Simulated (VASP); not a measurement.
# YZn (Fm-3m) in VASP: a series of runs, part 2 of 3

VASP 6.6.1. Earlier steps stand in the parts before.

## Step 4: Relaxation of cell and atoms, r2SCAN, target pressure 20 GPa, at which the enthalpy is minimised

The input, POSCAR:

```
YZn
1.0
    0.0000000000      2.9629870000      2.9629870000
    2.9629870000      0.0000000000      2.9629870000
    2.9629870000      2.9629870000      0.0000000000
Y Zn
1 1
Direct
    0.0000000000      0.0000000000      0.0000000000
    0.5000000000      0.5000000000      0.5000000000
```

The input, INCAR.step1:

```
SYSTEM = YZn
  PREC = Accurate
  ENCUT = 600
  ISMEAR = -1
  SIGMA = 0.1
  LREAL = .False.
  LASPH = .True.
  NELM = 60
  GGA = PE
  ALGO = Normal
  EDIFF = 1E-4
  LWAVE = .True.
  LCHARG = .False.
```

The input, INCAR.step2:

```
SYSTEM = YZn
  PREC = Accurate
  ENCUT = 600
  EDIFF = 1E-7
  ISMEAR = -1
  SIGMA = 0.1
  LREAL = .False.
  LASPH = .True.
  NELM = 60
  ALGO = Normal
  ISIF = 3
  LWAVE = .False.
  LCHARG = .False.
  METAGGA = R2SCAN
  LMIXTAU = .True.
  IBRION = 2
  NSW = 80
  EDIFFG = -0.01
  PSTRESS = 200.0
  ISTART = 1
```

The input, KPOINTS:

```
regular mesh
0
Gamma
  7 7 7
  0 0 0
```

Potentials or basis: VASP PAW PBE potentials, release 64 (Y_sv, Zn).

Run with:

```console
$ cat potpaw_PBE.64/Y_sv/POTCAR potpaw_PBE.64/Zn/POTCAR > POTCAR
$ cp INCAR.step1 INCAR
$ mpirun -np 1 vasp_std > vasp.out
$ cp INCAR.step2 INCAR
$ mpirun -np 1 vasp_std > vasp.out
```

OUTCAR:

```text
SYSTEM = YZn
   PREC = Accurate
   ENCUT = 600
   EDIFF = 1E-7
   ISMEAR = -1
   LREAL = .False.
   LASPH = .True.
   NELM = 60
   ISIF = 3
   METAGGA = R2SCAN
   IBRION = 2
   NSW = 80
   EDIFFG = -0.01
   PSTRESS = 200.0
   ISTART = 1

 ion  position               nearest neighbor table
   1  0.000  0.000  0.000-   2 2.96   2 2.96   2 2.96   2 2.96   2 2.96   2 2.96
   2  0.500  0.500  0.500-   1 2.96   1 2.96   1 2.96   1 2.96   1 2.96   1 2.96

  LATTYP: Found a face centered cubic cell.
 ALAT       =     5.9259740000

  Lattice vectors:

 A1 = (   0.0000000000,   2.9629870000,   2.9629870000)
 A2 = (   2.9629870000,   0.0000000000,   2.9629870000)
 A3 = (   2.9629870000,   2.9629870000,   0.0000000000)

Analysis of symmetry for initial positions (statically):
=====================================================================
 Subroutine PRICEL returns:
 Original cell was already a primitive cell.

 Routine SETGRP: Setting up the symmetry group for a
 face centered cubic supercell.

 Subroutine GETGRP returns: Found 48 space group operations
 (whereof 48 operations were pure point group operations)
 out of a pool of 48 trial point group operations.

The static configuration has the point symmetry O_h .

Analysis of symmetry for dynamics (positions and initial velocities):
=====================================================================
 Subroutine PRICEL returns:
 Original cell was already a primitive cell.

 Routine SETGRP: Setting up the symmetry group for a
 face centered cubic supercell.

 Subroutine GETGRP returns: Found 48 space group operations
 (whereof 48 operations were pure point group operations)
 out of a pool of 48 trial point group operations.

The dynamic configuration has the point symmetry O_h .

 Subroutine INISYM returns: Found 48 space group operations
 (whereof 48 operations are pure point group operations),
 and found     1 'primitive' translations

----------------------------------------------------------------------------------------

                                     Primitive cell

  volume of cell :      52.0259

  direct lattice vectors                    reciprocal lattice vectors
     0.000000000  2.962987000  2.962987000    -0.168748631  0.168748631  0.168748631
     2.962987000  0.000000000  2.962987000     0.168748631 -0.168748631  0.168748631
     2.962987000  2.962987000  0.000000000     0.168748631  0.168748631 -0.168748631

  length of vectors
     4.190296401  4.190296401  4.190296401     0.292281203  0.292281203  0.292281203

  position of ions in fractional coordinates (direct lattice)
     0.000000000  0.000000000  0.000000000
     0.500000000  0.500000000  0.500000000

  ion indices of the primitive-cell ions
   primitive index   ion index
                 1           1
                 2           2

----------------------------------------------------------------------------------------

 KPOINTS: regular mesh

Automatic generation of k-mesh.
 Grid dimensions read from file:
 generate k-points for:    7    7    7

 Generating k-lattice:

  Cartesian coordinates                     Fractional coordinates (reciprocal lattice)
    -0.024106947  0.024106947  0.024106947     0.142857143  0.000000000  0.000000000
     0.024106947 -0.024106947  0.024106947     0.000000000  0.142857143  0.000000000
     0.024106947  0.024106947 -0.024106947     0.000000000  0.000000000  0.142857143

  Length of vectors
     0.041754458  0.041754458  0.041754458

  Shift w.r.t. Gamma in fractional coordinates (k-lattice)
     0.000000000  0.000000000  0.000000000

 Subroutine IBZKPT returns following result:
 ===========================================

 Found     20 irreducible k-points:

 Following reciprocal coordinates:
            Coordinates               Weight
  0.000000  0.000000  0.000000      1.000000
  0.142857  0.000000  0.000000      8.000000
  0.285714  0.000000  0.000000      8.000000
  0.428571  0.000000  0.000000      8.000000
  0.142857  0.142857  0.000000      6.000000
  0.285714  0.142857  0.000000     24.000000
[... 12 lines left out ...]
 -0.428571  0.428571  0.142857     24.000000
 -0.285714  0.428571  0.142857     24.000000
   k-points           NKPTS =     20   k-points in BZ     NKDIM =     20   number of bands    NBANDS=     15
   number of dos      NEDOS =    301   number of ions     NIONS =      2
   total plane-waves  NPLWV =  46656
   dimension x,y,z NGX =    36 NGY =   36 NGZ =   36
   dimension x,y,z NGXF=    72 NGYF=   72 NGZF=   72
   ions per type =               1   1
   NGX,Y,Z   is equivalent  to a cutoff of  14.28, 14.28, 14.28 a.u.
   NGXF,Y,Z  is equivalent  to a cutoff of  28.57, 28.57, 28.57 a.u.
 SYSTEM =  YZn
   PREC   = accura    normal or accurate (medium, high low for compatibility)
   ISTART =      1    job   : 0-new  1-cont  2-samecut
   ICHARG =      0    charge: 1-file 2-atom 10-const
   ISPIN  =      1    spin polarized calculation?
   LNONCOLLINEAR =      F non collinear calculations
   LSORBIT =      F    spin-orbit coupling
   LASPH  =      T    aspherical Exc in radial PAW
   ENCUT  =  600.0 eV  44.10 Ry    6.64 a.u.   8.37  8.37  8.37*2*pi/ulx,y,z
   NELM   =     60;   NELMIN=  2; NELMDL=  0     # of ELM steps
   EDIFF  = 0.1E-06   stopping-criterion for ELM
   LREAL  =      F    real-space projection
   EDIFFG = -.1E-01   stopping-criterion for IOM
   NSW    =     80    number of steps for IOM
   IBRION =      2    ionic relax: 0-MD 1-quasi-New 2-CG
   NFREE  =      1    steps in history (QN), initial steepest desc. (CG)
   ISIF   =      3    stress and relaxation
   ISYM   =      2    0-nonsym 1-usesym 2-fastsym
   POTIM  = 0.5000    time-step for ionic-motion
   TEBEG  =    0.0;   TEEND  =   0.0 temperature during run
   PSTRESS=  200.0 pullay stress
   NELECT =      23.0000    total number of electrons
   NUPDOWN=      -1.0000    fix difference up-down
   EMIN   =  10.00;   EMAX   =-10.00  energy-range for DOS
   EFERMI =   0.00;   METHOD = LEGACY
   ISMEAR =    -1;   SIGMA  =   0.10  broadening in eV -4-tet -1-fermi 0-gaus
   EFERMI_NEDOS =   21; number of points for ismear=-14 and -15
   IALGO  =     38    algorithm
   IMIX   =      4    mixing-type and parameters
     AMIX     =   0.40;   BMIX     =  1.00
     AMIX_MAG =   1.60;   BMIX_MAG =  1.00
  volume/ion in A,a.u.               =      26.01       175.54
  Fermi-wavevector in a.u.,A,eV,Ry     =   1.247128  2.356730 21.161526  1.555328
  Thomas-Fermi vector in A             =   2.381274
   LORBIT       =      0    0 simple, 1 ext, 2 COOP (PROOUT), +10 PAW based schemes
   METAGGA = R2SCAN    functional components
   LHFCALC =     F    Hartree Fock is set to
   AEXX    =    0.0000 exact exchange contribution
   IVDW    =     0    specifies the selected vdW correction
   LEPSILON=     F    determine dielectric tensor
   LRPA    =     F    only Hartree local field effects (RPA)
 conjugate gradient relaxation of ions
 non-spin polarized calculation
  energy-cutoff  :      600.00
  volume of cell :       52.03
 maximum number of plane-waves:      1807
 NGX is ok and might be reduce to    36
   NGX = 17   NGY = 17   NGZ = 17

--------------------------------------- Ionic step        1  -------------------------------------------

 number of electron      23.0000004 magnetization

 Free energy of the ion-electron system (eV)
  ---------------------------------------------------
  ext. energy  EPLUGINS =         0.00000000
  ---------------------------------------------------
  free energy    TOTEN  =       -29.43455616 eV

  energy without entropy =      -29.36746657  energy(sigma->0) =      -29.40101137

 E-fermi :   2.3728     XC(G=0): -10.4818

 val. band max:        2.3614392999   @ k =   0.4286   0.2857   0.0000
 cond. band min:       2.4106818063   @ k =   0.4286   0.1429   0.0000
 fundamental gap:      0.0492425065
 Fermi energy:         2.3727503333

 k-point     1 :       0.0000    0.0000    0.0000
  band No.  band energies     occupation
      1     -42.1203      2.00000
      2     -21.3711      2.00000
      3     -21.3711      2.00000
      4     -21.3711      2.00000
      5      -5.2033      2.00000
      6      -5.2033      2.00000
      7      -5.1246      2.00000
      8      -5.1246      2.00000
      9      -5.1246      2.00000
     10      -4.5039      2.00000
     11       4.2111      0.00000
     12       4.2111      0.00000
     13       4.2111      0.00000
     14       5.2596      0.00000
     15       5.2596      0.00000
[... 565 lines left out ...]
  enthalpy is  TOTEN    =       -23.7969120435 eV   P V=        5.1152053057

--------------------------------------- Ionic step        7  -------------------------------------------

 number of electron      22.9999997 magnetization

 Free energy of the ion-electron system (eV)
  ---------------------------------------------------
  ext. energy  EPLUGINS =         0.00000000
  ---------------------------------------------------
  free energy    TOTEN  =       -28.90160010 eV

  energy without entropy =      -28.83663811  energy(sigma->0) =      -28.86911911

 E-fermi :   3.5360     XC(G=0): -11.6531

 val. band max:        3.5182847223   @ k =   0.4286   0.2857   0.1429
 cond. band min:       3.5747091429   @ k =   0.4286   0.1429   0.0000
 fundamental gap:      0.0564244206
 Fermi energy:         3.5360050721

 k-point     1 :       0.0000    0.0000    0.0000
  band No.  band energies     occupation
      1     -40.0446      2.00000
      2     -19.3212      2.00000
      3     -19.3212      2.00000
      4     -19.3212      2.00000
      5      -4.5172      2.00000
      6      -4.5172      2.00000
      7      -4.4086      2.00000
      8      -4.4086      2.00000
      9      -4.4086      2.00000
     10      -4.0107      2.00000
     11       5.7387      0.00000
     12       5.7387      0.00000
     13       5.7387      0.00000
     14       7.2640      0.00000
     15       7.2640      0.00000
[... 369 lines left out ...]
  FREE ENERGIE OF THE ION-ELECTRON SYSTEM (eV)
  ---------------------------------------------------
  free  energy   TOTEN  =       -28.9016001018 eV

  energy  without entropy=      -28.8366381112  energy(sigma->0) =      -28.86911911

  enthalpy is  TOTEN    =       -23.7969760562 eV   P V=        5.1046240456

 reached required accuracy - stopping structural energy minimisation
```

Wall time 5.5 min (1 thread of Intel Xeon 6975P-C (Granite Rapids), shared host); peak memory 0.27 GiB.

What came out:

```
Free energy                                            : -28.9016 eV
Relaxed volume                                         : 20.45 Å³/atom
Relaxed cell                                           : a = 3.867 Å, b = 3.867 Å, c = 3.867 Å, α = 60.00°, β = 60.00°, γ = 60.00°
Space group after relaxing (to 0.05 Å)                 : Fm-3m (No. 225)
Energy change on relaxing (the enthalpy is what falls) : +266.5 meV/atom
Ionic steps                                            : 7
Pressure after relaxing                                : 20.0 GPa
Band gap on the k mesh                                 : none (metal or under the smearing width)
```

Step by step:
```
step  energy change (eV)  largest force (eV/Å)  pressure (GPa)  volume (Å³)
   1              0.0000                0.0000           -0.81        52.03
   2              3.4328                0.0000           80.75        30.51
   3              0.4466                0.0000           17.80        41.63
   4              0.5137                0.0000           19.55        41.05
   5              0.5387                0.0000           20.19        40.85
   6              0.5224                0.0000           19.78        40.98
   7              0.5330                0.0000           20.04        40.89
```

Final structure:
```
CELL_PARAMETERS angstrom
0.00000 2.73446 2.73446
2.73446 0.00000 2.73446
2.73446 2.73446 0.00000
ATOMIC_POSITIONS crystal
Y 0.00000 0.00000 0.00000
Zn 0.50000 0.50000 0.50000
```

Levels at points of the mesh, in eV from the Fermi level:
```csv
k point,band 9,band 10,band 11,band 12,band 13,band 14
"(0.00, 0.00, 0.00)",-7.94,-7.55,2.20,2.20,2.20,3.73
```

Caveat: the cell is relaxed towards a set pressure, so the enthalpy falls and the energy may rise; the volume moved by over 15 % at a fixed basis, so the end points are rough; the PAW data sets were made with another functional, which shifts forces and pressure a little.

(Continued in part 3 of 3.)
